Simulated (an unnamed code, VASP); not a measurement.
# Cross-check of AlGaP2 between VASP and the unnamed code, part 2 of 2

One calculation is typed for both programs; each brings its own data sets. How far apart do they land? The cell is taken from a series of runs on this material, whose earlier steps may have relaxed, scaled, displaced or heated it; both programs get it as it stands.

VASP 6.6.1 and the unnamed code.

So far: Starting point; VASP: zone-centre phonons, PBEsol.

### 2. VASP: zone-centre phonons, PBEsol (continued)

Level of this step: PBEsol; plane waves and PAW (Al, Ga_d, P) (VASP).

Numbers of over 12 decimals in the logs are rounded to 6 here.

Parts of OUTCAR (step 2):

```text
NELECT = 26.16

 ion  position               nearest neighbor table
   1  0.500  0.500  0.500-   3 2.36   4 2.36   4 2.36   3 2.36
   2  0.000  0.000  0.000-   3 2.36   4 2.36   3 2.36   4 2.36
   3  0.000  0.500  0.250-   2 2.36   2 2.36   1 2.36   1 2.36
   4  0.500  0.000  0.750-   2 2.36   2 2.36   1 2.36   1 2.36

  LATTYP: Found a simple tetragonal cell.
 ALAT       =     3.8590823441
 C/A-ratio  =     1.4128612396

 Subroutine GETGRP returns: Found  8 space group operations
 (whereof  8 operations were pure point group operations)

The static configuration has the point symmetry D_2d.

 Found     84 irreducible k-points:

   k-points           NKPTS =     84   k-points in BZ     NKDIM =     84   number of bands    NBANDS=     19

   dimension x,y,z NGX =    28 NGY =   28 NGZ =   40
   dimension x,y,z NGXF=    56 NGYF=   56 NGZF=   80

   ENCUT  =  500.0 eV  36.75 Ry    6.06 a.u.   7.04  7.04  9.94*2*pi/ulx,y,z

 k-points in reciprocal lattice and weights: Automatic mesh
   0.00000000  0.00000000  0.00000000       0.002
   0.10000000  0.00000000  0.00000000       0.007
   0.20000000  0.00000000  0.00000000       0.007
   0.30000000  0.00000000  0.00000000       0.007
   0.40000000  0.00000000  0.00000000       0.007
   0.50000000  0.00000000  0.00000000       0.003
   0.10000000  0.10000000  0.00000000       0.007
   0.20000000  0.10000000  0.00000000       0.013
   0.30000000  0.10000000  0.00000000       0.013
[...]
0.50000000  0.40000000  0.50000000       0.007
   0.50000000  0.50000000  0.50000000       0.002

 average (electrostatic) potential at core
       1 -74.9608       2 -65.0147       3 -82.9846       4 -82.9846

  Total        1.3633548      1.3633548      1.4487347      0.0000000      0.0000000      0.0000000
  in kB       26.9009620     26.9009620     28.5856327      0.0000000      0.0000000      0.0000000
  external PRESSURE =      27.4625189 kB  Pullay stress =       0.0000000 kB

  energy-cutoff  :      500.00
  volume of cell :       81.20
      direct lattice vectors                 reciprocal lattice vectors
     3.859082344  0.000000000  0.000000000     0.259128961  0.000000000  0.000000000
     0.000000000  3.859082344  0.000000000     0.000000000  0.259128961  0.000000000
     0.000000000  0.000000000  5.452347864     0.000000000  0.000000000  0.183407227

 POSITION                                       TOTAL-FORCE (eV/Angst)
 -----------------------------------------------------------------------------------
      1.92954      1.92954      2.72617        -0.000000     -0.000000      0.000000
      0.00000      0.00000      0.00000         0.000000     -0.000000      0.000000
      0.00000      1.92954      1.36133        -0.000000      0.000000      0.050993
      1.92954      0.00000      4.09101        -0.000000     -0.000000     -0.050993
 -----------------------------------------------------------------------------------
    total drift:                               -0.000000     -0.000000     -0.000000

 Eigenvectors and eigenvalues of the dynamical matrix
 ----------------------------------------------------

   1 f  =   12.675059 THz    79.639745 2PiTHz  422.794460 cm-1    52.419809 meV
             X         Y         Z           dx          dy          dz
      1.929541  1.929541  2.726174    -0.712579   -0.016909    0.000000
      0.000000  0.000000  0.000000    -0.046339   -0.001100    0.000000
      0.000000  1.929541  1.361333     0.698736    0.000852   -0.000000
      1.929541  0.000000  4.091015     0.035905    0.016580   -0.000000

   2 f  =   12.675059 THz    79.639745 2PiTHz  422.794460 cm-1    52.419809 meV
             X         Y         Z           dx          dy          dz
      1.929541  1.929541  2.726174    -0.016909    0.712579   -0.000000
      0.000000  0.000000  0.000000    -0.001100    0.046339   -0.000000
      0.000000  1.929541  1.361333     0.016580   -0.035905    0.000000
      1.929541  0.000000  4.091015     0.000852   -0.698736    0.000000

   3 f  =   12.436781 THz    78.142599 2PiTHz  414.846358 cm-1    51.434370 meV
             X         Y         Z           dx          dy          dz
      1.929541  1.929541  2.726174     0.000000   -0.000000   -0.777184
      0.000000  0.000000  0.000000    -0.000000   -0.000000   -0.102015
      0.000000  1.929541  1.361333    -0.000000    0.000000    0.439077
      1.929541  0.000000  4.091015     0.000000    0.000000    0.439077

   4 f  =   10.356060 THz    65.069044 2PiTHz  345.440977 cm-1    42.829203 meV
             X         Y         Z           dx          dy          dz
      1.929541  1.929541  2.726174    -0.000000   -0.000000    0.000000
      0.000000  0.000000  0.000000    -0.000000   -0.000000   -0.000000
      0.000000  1.929541  1.361333    -0.000000    0.000000    0.707107
      1.929541  0.000000  4.091015     0.000000    0.000000   -0.707107

   5 f  =   10.206982 THz    64.132361 2PiTHz  340.468280 cm-1    42.212668 meV
             X         Y         Z           dx          dy          dz
      1.929541  1.929541  2.726174    -0.017698    0.013617    0.000000
      0.000000  0.000000  0.000000    -0.392071    0.301656   -0.000000
      0.000000  1.929541  1.361333    -0.079197   -0.526261   -0.000000
      1.929541  0.000000  4.091015     0.683996    0.060934    0.000000

   6 f  =   10.206982 THz    64.132361 2PiTHz  340.468280 cm-1    42.212668 meV
             X         Y         Z           dx          dy          dz
      1.929541  1.929541  2.726174    -0.013617   -0.017698    0.000000
      0.000000  0.000000  0.000000    -0.301656   -0.392071   -0.000000
      0.000000  1.929541  1.361333    -0.060934    0.683996   -0.000000
      1.929541  0.000000  4.091015     0.526261   -0.079197    0.000000

   7 f  =    8.141773 THz    51.156266 2PiTHz  271.580302 cm-1    33.671651 meV
             X         Y         Z           dx          dy          dz
      1.929541  1.929541  2.726174    -0.000000    0.000000   -0.474868
      0.000000  0.000000  0.000000    -0.000000   -0.000000    0.742550
      0.000000  1.929541  1.361333    -0.000000    0.000000   -0.334006
      1.929541  0.000000  4.091015     0.000000    0.000000   -0.334006

   8 f  =    3.393367 THz    21.321155 2PiTHz  113.190548 cm-1    14.033833 meV
             X         Y         Z           dx          dy          dz
      1.929541  1.929541  2.726174     0.551050    0.133652    0.000000
      0.000000  0.000000  0.000000    -0.544055   -0.131955   -0.000000
      0.000000  1.929541  1.361333     0.537978   -0.057072    0.000000
      1.929541  0.000000  4.091015    -0.235308    0.130481    0.000000

   9 f  =    3.393367 THz    21.321155 2PiTHz  113.190548 cm-1    14.033833 meV
             X         Y         Z           dx          dy          dz
      1.929541  1.929541  2.726174     0.133652   -0.551050    0.000000
      0.000000  0.000000  0.000000    -0.131955    0.544055    0.000000
      0.000000  1.929541  1.361333     0.130481    0.235308    0.000000
      1.929541  0.000000  4.091015    -0.057072   -0.537978    0.000000

  10 f/i=    0.001157 THz     0.007272 2PiTHz    0.038604 cm-1     0.004786 meV
             X         Y         Z           dx          dy          dz
      1.929541  1.929541  2.726174    -0.407968    0.059073    0.000000
      0.000000  0.000000  0.000000    -0.656275    0.095028    0.000000
      0.000000  1.929541  1.361333    -0.437100    0.063327    0.000000
      1.929541  0.000000  4.091015    -0.437347    0.063292    0.000000

  11 f/i=    0.001157 THz     0.007272 2PiTHz    0.038604 cm-1     0.004786 meV
             X         Y         Z           dx          dy          dz
      1.929541  1.929541  2.726174    -0.059073   -0.407968    0.000000
      0.000000  0.000000  0.000000    -0.095028   -0.656275    0.000000
      0.000000  1.929541  1.361333    -0.063292   -0.437347    0.000000
      1.929541  0.000000  4.091015    -0.063327   -0.437100    0.000000

  12 f/i=    0.010398 THz     0.065331 2PiTHz    0.346829 cm-1     0.043001 meV
             X         Y         Z           dx          dy          dz
      1.929541  1.929541  2.726174     0.000000    0.000000    0.412898
      0.000000  0.000000  0.000000     0.000000    0.000000    0.661976
      0.000000  1.929541  1.361333     0.000000    0.000000    0.442325
      1.929541  0.000000  4.091015     0.000000    0.000000    0.442325

 ELASTIC MODULI CONTR FROM IONIC RELAXATION (kBar)
 Direction    XX          YY          ZZ          XY          YZ          ZX
 --------------------------------------------------------------------------------
 XX        -331.8910    330.0760     -0.8608      0.0000     -0.0000      0.0000
 YY         330.0760   -331.8910     -0.8608      0.0000      0.0000     -0.0000
 ZZ          -0.8608     -0.8608     -0.8165      0.0000     -0.0000      0.0000
 XY           0.0000      0.0000      0.0000      0.0000      0.0000      0.0000
 YZ          -0.0000      0.0000     -0.0000      0.0000   -320.2621      0.0000
 ZX           0.0000     -0.0000      0.0000      0.0000      0.0000   -355.9471
 --------------------------------------------------------------------------------
```

The cell is charged against a uniform background.

### 3. The unnamed code: zone-centre phonons, PBEsol

The unnamed code runs on its default PAW (the set named soft_2) files.

The same cell, functional, mesh and smearing now go to the unnamed code, which takes its cutoff from its data sets.

input.yaml reads:

```yaml
crystal:
  lattice:
    - [3.8590823441, 0.0, 0.0]
    - [0.0, 3.8590823441, 0.0]
    - [0.0, 0.0, 5.4523478643]
  atoms:
    - { symbol: Al, position: [0.5, 0.5, 0.5] }
    - { symbol: Ga, position: [0.0, 0.0, 0.0] }
    - { symbol: P, position: [0.0, 0.5, 0.2496783549] }
    - { symbol: P, position: [0.5, 0.0, 0.7503216451] }
total_charge: -0.16
kpoints:
  mp_grid: { grid: [10, 10, 6] }
hamiltonian:
  xc: pbesol
scf:
  occupations: { method: fermi_dirac, width: 0.1 }
  n_extra_bands: 10
output:
  eigenvalues: true
phonons:
  method: dfpt
```

Started as:

```sh
dft run input.yaml --threads 4 --pin off --max-ram 8192MiB --backend cpu --events-out ev --progress --plain --runs-dir out
```

Log:

```text
scf.n_extra_bands = 10 over 14 filled bands (N_el = 26.2): the run solves 24 bands
zone centre: on kpoints.mp_grid the ground state, and the responses unless they are solved on pairs of k-points, stand on 144 of the mesh's 600 k-points, reduced under 4 symmetry operations, with k and −k counted as one. Each operation leaves every solved displacement unchanged or reverses it
Engine: dft, aarch64-unknown-linux-gnu
Pseudopotentials: kind: paw
Pseudopotential: Al, paw, valence charge 3, recommended cutoff 420 eV (normal), Al.paw
Pseudopotential: Ga, paw, valence charge 13, recommended cutoff 420 eV (normal), Ga.paw
Pseudopotential: P, paw, valence charge 5, recommended cutoff 420 eV (normal), P.paw
Functional definition: PBEsol
  exchange = pbesol_x
  correlation = pbesol_c
Crystal: 4 atoms, lattice volume = 81.199 Å³
Basis set: ecut = 420 eV, 1611 PW (Γ), exchange–correlation on 54×54×80 points (8 copies of the dense FFT grid, shifted against one another)
Bands: 24, of which v1, the nominal top of the filled ones, is band 13 counted from 1 (12 counted from 0)
Symmetry: 8 space group operations
k-points: 144 of 600 (irreducible under 4 space group operations, time reversal used)
Non-local potential: Al, projectors of the file, l = 0: 2, l = 1: 2, l = 2: 1
Non-local potential: Ga, projectors of the file, l = 0: 2, l = 1: 2, l = 2: 3, l = 3: 1
Non-local potential: P, projectors of the file, l = 0: 2, l = 1: 2, l = 2: 2
PAW form: soft (Blöchl's): semilocal exchange-correlation on the pseudo side does not see the compensation charge
PAW frozen core: Al, regenerated for the run's functional, and the local potential with it (the file was generated under x = pbe(κ = 0.804, μ = 0.219515), c = pbe(β = 0.066725))
PAW frozen core: Ga, regenerated for the run's functional, and the local potential with it (the file was generated under x = pbe(κ = 0.804, μ = 0.219515), c = pbe(β = 0.066725))
PAW frozen core: P, regenerated for the run's functional, and the local potential with it (the file was generated under x = pbe(κ = 0.804, μ = 0.219515), c = pbe(β = 0.066725))
PAW one-centre angular grid: Al, 110 points (default); XC on 64 Gauss nodes
PAW one-centre angular grid: Ga, 590 points (default); XC on 64 Gauss nodes
PAW one-centre angular grid: P, 110 points (default); XC on 64 Gauss nodes
Initial density: superposition of atomic densities (neutral atoms scaled as one to the charged cell's electrons: chi_scale 0, normalization atom), corrected by the library's trained network
Initial wavefunctions: pseudopotential atomic-orbital guess
Functional: x = pbesol(κ = 0.804, μ = 0.123457), c = pbesol(β = 0.046)
SCF iter   1: F=—  HF=-5748.660789 eV  |F-HF|=—  |Δ(HF+E_count)|=         —  Δρ=1.88e-2  dr2=2.68e-1  ethr=1.77e-3  ⟨swp⟩=7.9  Hψ=21309  notcnv=0  defer=88
preconditioner: auto → Kerker (q_TF=auto, 2.259 Å⁻¹)  [metal: Δε(μ)=0.093 eV  Ē_g=14.331 eV  σ=0.100 eV  W_gap=0.22  n_scr=14 (ndim 8)  ℏωp=21.1 eV  f_vac=0.000  D(μ)=0.61/eV (n_scr^D=2)]
SCF iter   2: F=—  HF=-5748.584720 eV  |F-HF|=—  |Δ(HF+E_count)|=   7.61e-2  Δρ=5.95e-3  dr2=5.93e-2  ethr=1.03e-3  ⟨swp⟩=2.0  Hψ=7738  notcnv=0  defer=325
SCF iter   3: F=—  HF=-5748.564485 eV  |F-HF|=—  |Δ(HF+E_count)|=   2.02e-2  Δρ=3.75e-3  dr2=2.31e-2  ethr=2.27e-4  ⟨swp⟩=2.0  Hψ=3845  notcnv=0  defer=325
SCF iter   4: F=—  HF=-5748.558779 eV  |F-HF|=—  |Δ(HF+E_count)|=   5.71e-3  Δρ=1.51e-3  dr2=1.90e-3  ethr=8.82e-5  ⟨swp⟩=2.0  Hψ=6148  notcnv=0  defer=325
SCF iter   5: F=—  HF=-5748.559182 eV  |F-HF|=—  |Δ(HF+E_count)|=   4.03e-4  Δρ=2.68e-4  dr2=1.05e-4  ethr=7.25e-6  ⟨swp⟩=2.7  Hψ=5090  notcnv=0  defer=325
SCF iter   6: F=—  HF=-5748.559223 eV  |F-HF|=—  |Δ(HF+E_count)|=   4.14e-5  Δρ=8.36e-5  dr2=8.18e-6  ethr=4.01e-7  ⟨swp⟩=2.0  Hψ=4147  notcnv=0  defer=325
SCF iter   7: F=—  HF=-5748.559227 eV  |F-HF|=—  |Δ(HF+E_count)|=   3.65e-6  Δρ=2.45e-5  dr2=8.86e-7  ethr=3.13e-8  ⟨swp⟩=3.0  Hψ=5442  notcnv=0  defer=325
SCF iter   8: F=—  HF=-5748.559227 eV  |F-HF|=—  |Δ(HF+E_count)|=   4.44e-7  Δρ=8.73e-6  dr2=1.20e-7  ethr=3.39e-9  ⟨swp⟩=2.3  Hψ=4399  notcnv=0  defer=325
SCF iter   9: F=—  HF=-5748.559227 eV  |F-HF|=—  |Δ(HF+E_count)|=   1.40e-8  Δρ=2.60e-6  dr2=1.40e-8  ethr=4.59e-10  ⟨swp⟩=2.5  Hψ=4838  notcnv=0  defer=325
SCF iter  10: F=—  HF=-5748.559227 eV  |F-HF|=—  |Δ(HF+E_count)|=  6.79e-10  Δρ=6.59e-7  dr2=8.62e-10  ethr=5.34e-11  ⟨swp⟩=2.3  Hψ=4474  notcnv=0  defer=325
SCF iter  11: F=—  HF=-5748.559227 eV  |F-HF|=—  |Δ(HF+E_count)|=  8.55e-11  Δρ=1.42e-7  dr2=3.41e-11  ethr=3.30e-12  ⟨swp⟩=2.2  Hψ=4321  notcnv=0  defer=325
SCF iter  12: F=-5748.559227 eV  HF=-5748.559227 eV  |F-HF|=9.09e-13  |Δ(HF+E_count)|=  1.82e-12  Δρ=4.80e-8  dr2=2.57e-12  ethr=1.00e-12  ⟨swp⟩=13.2  Hψ=19455  notcnv=0
SCF 1 converged in 12 iterations: F = -5748.559227 eV  dr2 = 2.57e-12
  greatest PAW one-centre occupation: 0.994 electrons in one spin orbital (limit 2), on the Ga atom at site 1 (counted from 0), in its partial waves of l = 2
DFPT response loops at Γ: preconditioner auto → Kerker (q_TF=auto, 2.259 Å⁻¹) (partly filled bands, converged f_vac=0.000); β = 1.00, the filter's whole step (`scf.mixing.beta` (0.50) is not read by the response loops under this deck's `scf.mixing.preconditioner`; to damp them name `kerker` or `kerker_dos`, under which they read `scf.mixing.beta`, and type it under 1.00, their step now; both keys bind the ground state too); Broyden in place of MSR1
SCF converged after 12 iterations
Free energy (F): -5748.559227 eV
Harris-Foulkes:  -5748.559227 eV  (|F-HF|=9.09e-13)
Internal energy: -5748.538847 eV  (E = F + TS)
E sigma→0 (E₀):  -5748.549037 eV
Entropy (-TS):   -0.020380 eV (-5.095 meV/atom)
Fermi energy:    7.778723 eV
--- Per-component energies (eV) ---
  E_band       = -63.498341
  E_kinetic    = 281.631996
  E_local      = -2585.225377  (includes V_loc(G=0)·N_el)
  E_nonlocal   = 505.351456
  E_hartree    = 1187.965330
  E_xc         = -231.661962
  E_vxc        = -210.893586  (∫ρ·V_xc dr)
  E_paw        = -3512.774561  (= ΣΔE_a)
  E_vpaw       = -430.293408  (= ΣTr[D̂ρ^β])
  E_aug_tail   = -0.000108  (compensation charges beyond the density's cutoff)
  E_ewald      = -1394.799929
  E_core_change = 0.974309  (= ΣΔE_core)
  E_smearing   = -0.020380  (= −TS)
  E_closure    = 0.000000  (closes the sum)
  E_deformation_potential = -2.045163  (in the stress; not in F)
  Σ components = -5748.559227   (vs F -5748.559227, Δ=0.00e0)
--- Band table (eV; the first three rows and the last of 144) ---
  k-point 0: bands = [... 9 lower, 3.5322, 5.9056, 5.9528, 5.9528, 7.4648, 7.7039, 8.6903, 10.1072, ... 7 higher]
  k-point 1: bands = [... 9 lower, 3.6373, 5.2287, 5.6751, 5.6751, 7.4593, 8.1390, 9.2593, 9.7817, ... 7 higher]
  k-point 2: bands = [... 9 lower, 3.9421, 4.0194, 5.0846, 5.0846, 7.7581, 8.8282, 9.0869, 10.1272, ... 7 higher]
  k-point 143: bands = [... 9 lower, 2.4203, 2.6344, 2.7805, 2.7805, 10.3096, 10.3096, 11.0508, 11.5994, ... 7 higher]
--- Phonons (Γ-DFPT): 7 representative perturbations + reference, on 144 of 600 k-points (Σ response iterations 23) ---
  k mesh reduced under 4 symmetry operations, with k and −k counted as one. Each operation leaves every solved displacement unchanged or reverses it
  ASR residual: 5.085e-5 → 0.000e0 eV/Å²; symmetrization residual: 3.039e-6 eV/Å²
  ASR residual per site (eV/Å²): 5.08e-5 1.02e-5 9.27e-7 9.27e-7
  Γ frequencies (cm⁻¹): 0.00 0.00 0.00 113.33 113.33 271.61 341.85 341.85 345.82 415.20 422.44 422.44
  non-analytic LO–TO correction: not included (Born effective charges unavailable; polar crystals: no LO–TO splitting at Γ)
```

It took 85 s on 4 threads of Arm Neoverse N1, shared host; peak memory 1 GiB.

Reading the cycles: dr2 is the Hartree energy of the density residual (eV), the measure of convergence; HF is the Harris–Foulkes estimate of the energy, which meets the free energy F at convergence.

### 4. Comparison

Known differences besides the potentials themselves: the cutoff is 420 eV in the unnamed code and 500 eV in VASP; the unnamed code makes its cores anew for this functional, VASP keeps those of its PBE data sets. Total energies have different zeros and are not compared.

Both answers:

| quantity | unnamed code | VASP | difference |
| --- | --- | --- | --- |
| optical mode 1 to 2 (cm⁻¹) | 113.3 | 113.2 | +0.12 % |
| optical mode 3 (cm⁻¹) | 271.6 | 271.6 | +0.01 % |
| optical mode 4 to 5 (cm⁻¹) | 341.9 | 340.5 | +0.41 % |
| optical mode 6 (cm⁻¹) | 345.8 | 345.4 | +0.11 % |
| optical mode 7 (cm⁻¹) | 415.2 | 414.8 | +0.09 % |
| optical mode 8 to 9 (cm⁻¹) | 422.4 | 422.8 | -0.08 % |

Modes are paired by rising frequency, not by their patterns, so a pair may set unlike modes beside each other; they are those without the splitting of longitudinal modes. The cell carries a charge of -0.16 e against a uniform background, so its pressure also hangs on how the neutralising background is counted, and in a defect's cell a gap may be the spacing between its levels.

### 5. Summary of results

```
r.m.s. difference of the optical zone-centre modes, each program's sorted by frequency (zone-centre phonons, PBEsol) : 0.70 cm⁻¹
```

What this shows: The r.m.s. difference of the optical zone-centre modes, each program's sorted by frequency is 0.70 cm⁻¹ (zone-centre phonons, PBEsol). Such differences can come from data sets, numerical settings and the points named under the comparisons, not from the functional's error against experiment.

[Lines on the potential files, build, host, timing and source positions are cut from VASP's logs without a mark.]

[Logs are printed without paths, hosts, clocks, repeated set-up lines and the standing remarks that a program may print on its own settings, such as how far it seeks lower states.]

[Hosts, paths, dates, database ids (printed as entryN), source tags and the programs' standing remarks are cut or masked in the printed files.]

[VASP runs that did not converge can be left out without a line of their own.]
